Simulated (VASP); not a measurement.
# A slab model of a single sheet of HfTeSe, part 3 of 3

Aim: model a single sheet of HfTeSe by a slab and find how far its highest filled level lies below the vacuum.

VASP 6.6.1; PBEsol; plane waves and PAW (Te, Hf, Se).

So far. Step 2 (Relaxing the slab): The run ended after 4 ionic steps, 0.002 eV below its first step, once the forces on the free atoms met EDIFFG = -0.03. Step 3 (Potential and states of the slab): The vacuum level lies 4.82 eV above the Fermi level at the upper face; the two faces differ by 0.05 eV, the step that the slab's dipole of 0.003 e·Å makes.

### 4. Tunnelling image, filled states within 1 eV

A partial density over this window, at constant height above the top atom, is the Tersoff-Hamann picture of a tunnelling image.

Input file INCAR:

```
SYSTEM = HfTeSe
PREC = Normal
ENCUT = 300
EDIFF = 1E-05
NELM = 120
ISMEAR = 0
SIGMA = 0.05
LREAL = .FALSE.
ALGO = Fast
GGA = PS
NBANDS = 22
LWAVE = .FALSE.
LCHARG = .FALSE.
ISTART = 1
LPARD = .TRUE.
NBMOD = -3
EINT = -1 0
LSEPB = .FALSE.
LSEPK = .FALSE.
```

Input file POSCAR:

```
HfTeSe
1.0
    3.8840129110      0.0000000000      0.0000000000
   -1.9420064550      3.3636538490      0.0000000000
    0.0000000000      0.0000000000     18.2710317100
Te Hf Se
1 1 1
Direct
    0.6666666670      0.3333333330      0.5891367095
    0.0000000000      0.0000000000      0.4894401754
    0.3333333330      0.6666666670      0.4112891502
```

Input file KPOINTS:

```
Automatic mesh
0
Gamma
9 9 1
0 0 0
```

Potentials, in the order of the species: Te, Hf and Se (PBE family, release 64).

The run starts from files that an earlier step left in the folder.

Launch:

```console
$ mpirun -np 2 vasp_std
```

The program printed:

```text
[banner, memory and clock lines left out]
running    2 mpi-ranks, on    1 nodes
 distrk:  each k-point on    2 cores,    1 groups
 distr:  one band on    1 cores,    2 groups

 POSCAR found type information on POSCAR TeHfSe
 POSCAR found :  3 types and       3 ions
|                                                                             |
|               ----> ADVICE to this user running VASP <----                  |
|                                                                             |
|     You enforced a specific xc type in the INCAR file but a different       |
|     [... a line on the potential file left out ...]
|     I HOPE YOU KNOW WHAT YOU ARE DOING!                                     |
|                                                                             |

 LDA part: xc-table for (Slater+PW92), standard interpolation
 found WAVECAR, reading the header
 POSCAR, INCAR and KPOINTS ok, starting setup
 FFT: planning ... GRIDC
 FFT: planning ... GRID_SOFT
 FFT: planning ... GRID
 reading WAVECAR
 the WAVECAR file was read successfully
Calculating partial charge density.
NDMOD =  -3
Energy range w.r.t. Fermi energy from INCAR:   -1.000   0.000
Efermi =   -1.481
No KPOINTS given: use all of them.

*****************************************************
* Parameters from pardens
*****************************************************

NBMOD is set to  -3
Selected energy range (EINT)   -2.4808  -1.4808
Selected all k-points to calculate charge density.
k-point no.    1; bands inside the range    0

k-point no.    2; bands inside the range    1
   8
k-point no.    3; bands inside the range    0

k-point no.    4; bands inside the range    0

k-point no.    5; bands inside the range    0

k-point no.    6; bands inside the range    0

k-point no.    7; bands inside the range    0

k-point no.    8; bands inside the range    0

k-point no.    9; bands inside the range    0

k-point no.   10; bands inside the range    0

k-point no.   11; bands inside the range    0

k-point no.   12; bands inside the range    0

Finished calculating partial charge density.
VASP will stop now.
```

Elapsed: 2.4 s, on 2 MPI ranks of AMD EPYC 7R43, shared host; 3.3 s of CPU time.

From OUTCAR (step 4):

```text
The static configuration has the point symmetry C_3v.

 Found     12 irreducible k-points:

   NELECT =      16.0000    total number of electrons

[... 8 parts as in an earlier step ...]
```

Local density of states in the window along a and b. Constant height, 2.5 Å above the top atom.

Ten even steps from '_' (0.02 × 1e-6 e/Å³) to '@' (5.32 × 1e-6 e/Å³), each cell a mean:
```
________....::--==++++**##############****++====--::....________
______......::::----==++++********++++====--::::......__________
................::::----========------::::......................
::::::..............::::::::::::::::..............::::::--------
==----::::................................::::----====++++++====
++====--::::....________________......::----==++++****####******
****++==--::....______________....::--==++++**##%%%%%%%%%%%%%%##
##****++==::::..____________..::--==++**##%%%%@@@@@@@@@@@@@@@@%%
%%##**++==--::..________....--==++**##%%@@@@@@@@@@@@@@@@@@@@@@@@
%%%%##++==--::..______..::--++**##%%@@@@@@@@@@@@%%%%%%@@@@@@@@@@
@@%%##++==::....__....::--++**##%%@@@@@@@@%%##########%%@@@@@@@@
@@##**++--::........::==++##%%@@@@@@@@%%**++======++**##%%@@@@@@
%%##**==--::......::--++**%%@@@@@@%%##**==--::::::--++##%%@@@@@@
%%**++--::......::--++**%%@@@@@@%%##++--..______::--++##@@@@@@@@
##++==::......::--==**%%@@@@@@@@##++--::______..::==**%%@@@@@@%%
++==::........--==**##%%@@@@@@%%**++--........--++**%%@@@@@@%%##
==--::......::--++**%%@@@@@@@@%%**++----::--==++##%%@@@@@@%%##**
--::......::--==**##%%@@@@@@@@%%##**++++++**##%%@@@@@@@@%%##**==
....____..::--==**##%%@@@@@@@@@@%%%%####%%%%@@@@@@@@@@%%##++==--
..______..::--++**##%%@@@@@@@@@@@@@@@@@@@@@@@@@@@@%%##**++==::..
________..::--==++**##%%@@@@@@@@@@@@@@@@@@@@%%%%##**++==--::..__
________..::--==++**####%%%%@@@@@@@@@@%%%%####**++==--::....____
```
Columns: along a (fractional) from 0 to 0.969; rows upwards: along b (fractional) from 0 to 0.969.

Partial charge density in the ca plane at fractional y = 0.000, with atoms of Hf within 0.2 Å of it. It is the smooth field of the valence electrons, not physical close to the nuclei.

Ten even steps from '0' (0.00 × 1e-3 Å⁻³) to '9' (6.85 × 1e-3 Å⁻³), each cell a mean:
```
00000000000000000001664410000000000000000000
00000000000000000012545643210000000000000000
00000000000000000122213566531000000000000000
00000000000000001232112479841000000000000000
00000000000000001232102479952000000000000000
00000000000000000222112478741000000000000000
00000000000000000112324655320000000000000000
00000000000000000002755632100000000000000000
00000000000000000000463100000000000000000000
```
Columns run along c (18.3 Å), rows up along a (3.9 Å). Atoms in or near the plane, at fractional coordinates: Hf at (0.49, 0.00).

Shared out to the nearest atoms, the partial charge density (by size) has 53 % on Te; its largest share on one atom is 53 % (Te1), and it takes 2 of the 3 atoms to pass 80 %.

Between its 5th and 95th percentile the partial density varies by a factor of 17, which sets the contrast of the image.

### 5. Tunnelling image, empty states within 1 eV

A partial density over this window, at constant height above the top atom, is the Tersoff-Hamann picture of a tunnelling image.

INCAR: that of step 4 with these lines changed.

```diff
@@ -16,3 +16,3 @@
 NBMOD = -3
-EINT = -1 0
+EINT = 0 1
 LSEPB = .FALSE.
```

POSCAR is that of step 4.

KPOINTS is that of step 4.

The run starts from files that an earlier step left in the folder.

Launch:

```console
$ mpirun -np 2 vasp_std
```

The program printed:

```text
 LDA part: xc-table for (Slater+PW92), standard interpolation
 found WAVECAR, reading the header
 POSCAR, INCAR and KPOINTS ok, starting setup
 FFT: planning ... GRIDC
 FFT: planning ... GRID_SOFT
 FFT: planning ... GRID
 reading WAVECAR
 the WAVECAR file was read successfully
Calculating partial charge density.
NDMOD =  -3
Energy range w.r.t. Fermi energy from INCAR:    0.000   1.000
Efermi =   -1.481
No KPOINTS given: use all of them.

NBMOD is set to  -3
Selected energy range (EINT)   -1.4808  -0.4808
Selected all k-points to calculate charge density.
k-point no.    1; bands inside the range    4
   7   8   9  10
k-point no.    2; bands inside the range    1
   9
k-point no.    3; bands inside the range    1
   9
k-point no.    4; bands inside the range    1
   9
k-point no.    5; bands inside the range    1
   9
k-point no.    6; bands inside the range    1
   9
k-point no.    7; bands inside the range    1
   9
k-point no.    8; bands inside the range    1
   9
k-point no.    9; bands inside the range    1
   9
k-point no.   10; bands inside the range    0

k-point no.   11; bands inside the range    0

k-point no.   12; bands inside the range    0

[... 4 parts as in an earlier step ...]
```

It took 2 s on 2 MPI ranks.

From OUTCAR (step 5):

```text
   NELECT =      16.0000    total number of electrons

[... 8 parts as in an earlier step ...]

[... 2 further parts left out ...]
```

Local density of states in the window along a and b. Constant height, 2.5 Å above the top atom.

Ten even steps from '_' (0.88 × 1e-4 e/Å³) to '@' (5.53 × 1e-4 e/Å³), each cell a mean:
```
____________......::::::--------------::::::........____________
____________........::::::::::::::::::::::......________________
__________............::::::::::::::............________________
______............................................______________
................................................................
::............................................::::::::::::::::::
::::::::..............................::::::::::::----------::::
--::::::::......................::::::::--------============----
----::::::....................::::::----======++++++++++++======
==----::::................::::::----====++++************++++++==
==----::::..............::::::--====++++****############****++==
==--::::::............::::----==++++**####%%%%%%%%%%%%##****++==
----::::............::::----==++++**##%%%%@@@@@@@@%%%%##****++==
--::::..............::::--==++++**##%%@@@@@@@@@@@@%%%%##**++====
::::..............::::----==++**##%%%%@@@@@@@@@@@@%%##****++==--
::......____......::::--==++****##%%@@@@@@@@@@@@%%##****++==--::
....________......::----==++**####%%%%@@@@@@%%%%##**++++==--::::
..__________......::----==++****##%%%%%%%%%%####**++==----::....
____________......::----==++++****########****++++==--::::....__
____________......::----====++++**********++++==----::::....____
____________......::::----====++++++++++====----::::....________
____________......::::------============----::::::....__________
```
Columns: along a (fractional) from 0 to 0.969; rows upwards: along b (fractional) from 0 to 0.969.

Partial charge density in the ca plane at fractional y = 0.000, with atoms of Hf within 0.2 Å of it. It is the smooth field of the valence electrons, not physical close to the nuclei.

Ten even steps from '0' (0.00 Å⁻³) to '9' (0.16 Å⁻³), each cell a mean:
```
00000000000000000137667852000000000000000000
00000000000000000124565421000000000000000000
00000000000000000011222110000000000000000000
00000000000000000000111000000000000000000000
00000000000000000000000000000000000000000000
00000000000000000001111110000000000000000000
00000000000000000012343211000000000000000000
00000000000000000135666631000000000000000000
00000000000000000148667952000000000000000000
```
Columns run along c (18.3 Å), rows up along a (3.9 Å). Atoms in or near the plane, at fractional coordinates: Hf at (0.49, 0.00).

Shared out to the nearest atoms, the partial charge density (by size) has 65 % on Hf; its largest share on one atom is 65 % (Hf2), and it takes 2 of the 3 atoms to pass 80 %.

Between its 5th and 95th percentile the partial density varies by a factor of 4.5, which sets the contrast of the image.

### 6. Derived quantities

This step: slab, PBEsol; plane waves and PAW (VASP 6.6.1).

No new run; the numbers come from the runs before.

### 7. Results

```yaml
work_function_of_the_clean_slab: 4.82 eV
```

In words: The work function is 4.82 eV at the upper face and 4.77 eV at the lower. The atom that ends on top (Te) moved inwards by 0.01 Å, counted from the mean of all atoms. Spin-orbit coupling is left out, which matters for the heavy elements here. The cell in the plane was kept as given and was not relaxed here.

[Lines on the potential files, build, host, timing and source positions are cut from VASP's logs without a mark.]

[Logs are printed without paths, hosts, clocks, repeated set-up lines and the standing remarks that a program may print on its own settings, such as how far it seeks lower states.]

[Hosts, paths, dates, database ids (printed as entryN), source tags and the programs' standing remarks are cut or masked in the printed files.]

[Runs that stopped without an error message from VASP are left out.]

[In band tables of VASP the shares of atoms and orbitals are scaled to a sum of 1 inside the atoms' spheres.]
